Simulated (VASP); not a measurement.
# HfMg3 (I4/mmm) in VASP: reference runs, part 2 of 2

VASP 6.6.1.

**5. Equation of state, PBE, 21.34 Å³/atom (volume scaled by 0.96)**

INCAR reads:

```
PREC     = Accurate       # precision mode
ENCUT    = 520            # plane-wave cutoff, eV
EDIFF    = 1E-7           # SCF threshold, eV
ISMEAR   = -1             # smearing method
SIGMA    = 0.05           # smearing width, eV
LREAL    = F              # projectors in reciprocal space
LASPH    = T              # aspherical terms in the spheres
NELM     = 80             # most SCF steps
ALGO     = Normal         # electronic algorithm
ISIF     = 2              # what is computed and relaxed
LWAVE    = F              # write WAVECAR
LCHARG   = F              # write CHGCAR
GGA      = PE             # functional
NBANDS   = 16             # bands
```

KPOINTS reads:

```
regular mesh
0
Gamma
  8 8 8
```

POSCAR reads:

```
HfMg3
1.0
   -2.1962634601      2.1962634601      4.4240095971
    2.1962634601     -2.1962634601      4.4240095971
    2.1962634601      2.1962634601     -4.4240095971
Hf Mg
1 3
Direct
    0.0000000000      0.0000000000      0.0000000000
    0.7500000000      0.2500000000      0.5000000000
    0.2500000000      0.7500000000      0.5000000000
    0.5000000000      0.5000000000      0.0000000000
```

The run is started by

```
$ cat potpaw_PBE.64/Hf_pv/POTCAR potpaw_PBE.64/Mg/POTCAR > POTCAR
$ mpirun -np 1 vasp_std > vasp.out
```

Run time: 62 s. Hardware: 1 thread of AMD EPYC 9R14 (Zen 4), shared host; peak memory 0.26 GiB.

Results (log left out):

```
Free energy            : -13.4553 eV
Pressure               : 2.2 GPa
Band gap on the k mesh : none (metal or under the smearing width)
```

**6. Equation of state, PBE, 21.78 Å³/atom (volume scaled by 0.98)**

INCAR reads:

```
SYSTEM = HfMg3
ALGO = Normal
EDIFF = 1E-7
ENCUT = 520
GGA = PE
ISIF = 2
ISMEAR = -1
LASPH = .True.
LCHARG = .False.
LREAL = .False.
LWAVE = .False.
NBANDS = 16
NELM = 60
PREC = Accurate
SIGMA = 0.05
```

KPOINTS reads:

```
k-points
0
Gamma
  8 8 8
  0 0 0
```

POSCAR reads:

```
HfMg3
1.0
   -2.2114105833      2.2114105833      4.4545209723
    2.2114105833     -2.2114105833      4.4545209723
    2.2114105833      2.2114105833     -4.4545209723
Hf Mg
1 3
Direct
    0.0000000000      0.0000000000      0.0000000000
    0.7500000000      0.2500000000      0.5000000000
    0.2500000000      0.7500000000      0.5000000000
    0.5000000000      0.5000000000      0.0000000000
```

Potentials or basis: VASP PAW PBE potentials, release 64 (Hf_pv, Mg).

The run is started by

```
$ cat potpaw_PBE.64/Hf_pv/POTCAR potpaw_PBE.64/Mg/POTCAR > POTCAR
$ mpirun -np 1 vasp_std > vasp.out
```

Wall time 64 s (1 thread of AMD EPYC 9R14 (Zen 4), shared host); peak memory 0.26 GiB.

The run converged. Its results:

| Quantity | Value |
| --- | --- |
| Free energy | -13.4727 eV |
| Pressure | 1.0 GPa |
| Band gap on the k mesh | none (metal or under the smearing width) |

**7. Equation of state, PBE, 22.67 Å³/atom (volume scaled by 1.02)**

INCAR reads:

```
SYSTEM = HfMg3
  PREC = Accurate
  ENCUT = 520
  EDIFF = 1E-7
  ISMEAR = -1
  SIGMA = 0.05
  LREAL = .FALSE.
  LASPH = .TRUE.
  NELM = 100
  ALGO = Normal
  ISIF = 2
  LWAVE = .FALSE.
  LCHARG = .FALSE.
  GGA = PE
  NBANDS = 16
```

KPOINTS reads:

```
Automatic mesh
0
G
  8 8 8
  0 0 0
```

POSCAR reads:

```
HfMg3
1.0
   -2.2410974893      2.2410974893      4.5143203357
    2.2410974893     -2.2410974893      4.5143203357
    2.2410974893      2.2410974893     -4.5143203357
Hf Mg
1 3
Direct
    0.0000000000      0.0000000000      0.0000000000
    0.7500000000      0.2500000000      0.5000000000
    0.2500000000      0.7500000000      0.5000000000
    0.5000000000      0.5000000000      0.0000000000
```

The run is started by

```
$ cat potpaw_PBE.64/Hf_pv/POTCAR potpaw_PBE.64/Mg/POTCAR > POTCAR
$ mpirun -np 1 vasp_std > vasp.out
```

Run time: 75 s. Hardware: 1 thread of AMD EPYC 9R14 (Zen 4), shared host; peak memory 0.26 GiB.

Results (log left out):

```
Free energy            : -13.4700 eV
Pressure               : -1.2 GPa
Band gap on the k mesh : none (metal or under the smearing width)
```

**8. Equation of state, PBE, 23.12 Å³/atom (volume scaled by 1.04)**

INCAR reads:

```
SYSTEM = HfMg3
PREC = Accurate
ENCUT = 520
EDIFF = 1E-7
ISMEAR = -1
SIGMA = 0.05
LREAL = .False.
LASPH = .True.
NELM = 100
ALGO = Normal
ISIF = 2
LWAVE = .False.
LCHARG = .False.
GGA = PE
NBANDS = 16
```

KPOINTS reads:

```
regular mesh
0
Gamma
  8 8 8
  0 0 0
```

POSCAR reads:

```
HfMg3
1.0
   -2.2556504782      2.2556504782      4.5436349256
    2.2556504782     -2.2556504782      4.5436349256
    2.2556504782      2.2556504782     -4.5436349256
Hf Mg
1 3
Direct
    0.0000000000      0.0000000000      0.0000000000
    0.7500000000      0.2500000000      0.5000000000
    0.2500000000      0.7500000000      0.5000000000
    0.5000000000      0.5000000000      0.0000000000
```

The run is started by

```
$ cat potpaw_PBE.64/Hf_pv/POTCAR potpaw_PBE.64/Mg/POTCAR > POTCAR
$ mpirun -np 1 vasp_std > vasp.out
```

Run time: 77 s. Hardware: 1 thread of AMD EPYC 9R14 (Zen 4), shared host; peak memory 0.27 GiB.

The run converged. Its results:

| Property | Result |
| --- | --- |
| Free energy | -13.4520 eV |
| Pressure | -2.1 GPa |
| Band gap on the k mesh | none (metal or under the smearing width) |

**9. Equation of state, PBE, 23.56 Å³/atom (volume scaled by 1.06)**

INCAR is that of step 8.

KPOINTS is that of step 8.

POSCAR reads:

```
HfMg3
1.0
   -2.2700180660      2.2700180660      4.5725760557
    2.2700180660     -2.2700180660      4.5725760557
    2.2700180660      2.2700180660     -4.5725760557
Hf Mg
1 3
Direct
    0.0000000000      0.0000000000      0.0000000000
    0.7500000000      0.2500000000      0.5000000000
    0.2500000000      0.7500000000      0.5000000000
    0.5000000000      0.5000000000      0.0000000000
```

Potentials or basis: VASP PAW PBE potentials, release 64 (Hf_pv, Mg).

The run is started by

```
$ cat potpaw_PBE.64/Hf_pv/POTCAR potpaw_PBE.64/Mg/POTCAR > POTCAR
$ mpirun -np 1 vasp_std > vasp.out
```

It took 73 s on 1 thread of AMD EPYC 9R14 (Zen 4), shared host; peak memory 0.27 GiB.

The run converged. Its results:

```yaml
Free_energy: -13.4244 eV
Pressure: -2.9 GPa
Band_gap_on_the_k_mesh: none (metal or under the smearing width)
```

**10. Equation of state, PBE**

Potentials or basis: VASP PAW PBE potentials, release 64 (Hf_pv, Mg).

No new run: the results of the series are fitted here.

Results:

* Equilibrium volume: 22.17 Å³/atom
* Bulk modulus at fixed shape and positions: 54 GPa
* Pressure derivative of the bulk modulus: 3.9

Energy against volume, from the lowest point:
| volume (Å³/atom) | energy (meV/atom) |
| --- | --- |
| 20.895 | 13.45 |
| 21.340 | 5.50 |
| 21.784 | 1.13 |
| 22.229 | 0.00 |
| 22.673 | 1.82 |
| 23.118 | 6.30 |
| 23.562 | 13.21 |

Caveat: the cell was scaled at fixed shape and fractional positions, which overstates the stiffness of a crystal with free parameters, most of all of layers and chains.

**11. The runs side by side**

```tsv
task	cell	gap on the mesh (eV)	pressure (GPa)
single point	as given	none	-0.2
single point	atoms moved at random, drawn with an rms of 0.05 Å	none	0.0
equation of state	as given	-	-
```

Alike in all rows: level PBE; potentials or basis VASP PAW PBE potentials, release 64 (Hf_pv, Mg); no spin polarisation; k mesh 8 × 8 × 8; cutoff (eV) 520; smearing fermi-dirac 0.05 eV.

Caveats: the cell was scaled at fixed shape and fractional positions, which overstates the stiffness of a crystal with free parameters, most of all of layers and chains (some runs).

Absolute energies hang on the potentials; compare differences alone.
